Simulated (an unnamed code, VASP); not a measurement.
## Two plane-wave programs on Rb3Ba

```
Ba Rb
1.0
     0.00000    5.51443    5.51443
     5.51443    0.00000    5.51443
     5.51443    5.51443    0.00000
Ba Rb
1 3
Direct
  0.99060 0.00495 0.00539
  0.50952 0.49584 0.49379
  0.75163 0.74879 0.74558
  0.23978 0.25251 0.25277
```

Change from the starting cell: atoms moved at random, drawn with an rms of 0.05 Å.

Alike in both runs: task single point; functional PBE; k mesh 4 × 4 × 4; occupations fermi-dirac, width 0.05 eV; no spin polarisation.

|  | VASP | unnamed code |
| --- | --- | --- |
| version | VASP 6.6.1 | unnamed code |
| potentials or method | VASP PAW PBE potentials, release 64 (Ba_sv, Rb_sv) | unnamed-code PAW |
| plane-wave cutoff (eV) | 520 | 420 |
| valence electrons in the cell | 37 | 37 |

```csv
,VASP,unnamed code,unnamed code less VASP
gap on the k mesh at the Fermi level (eV),none,none,-
pressure (GPa),0.0,0.0,0.00
rms of the force components (eV/Å),0.021,0.021,0.0000
```

Atom by atom the forces differ by 0.000 eV/Å (rms over components). A gap of «none» marks a metal or a gap that the smearing closes. The functional is the same, so the differences come from potentials, cutoffs and numerics.

The runs have no spin-orbit coupling, so splittings on Ba are missing.

Cost of the runs:

- unnamed code: 9.2 s of wall time on 2 threads of an Arm Neoverse V2, started by `dft run input.yaml --threads 2 --pin off --max-ram 5120MiB --backend cpu --events-out ev --progress --plain --runs-dir out`.

Each time is that of a single run on a host shared with other jobs, which can slow it. A run may also have computed things that aren't shown. The unnamed code was a development build. These times show the scale of the cost.
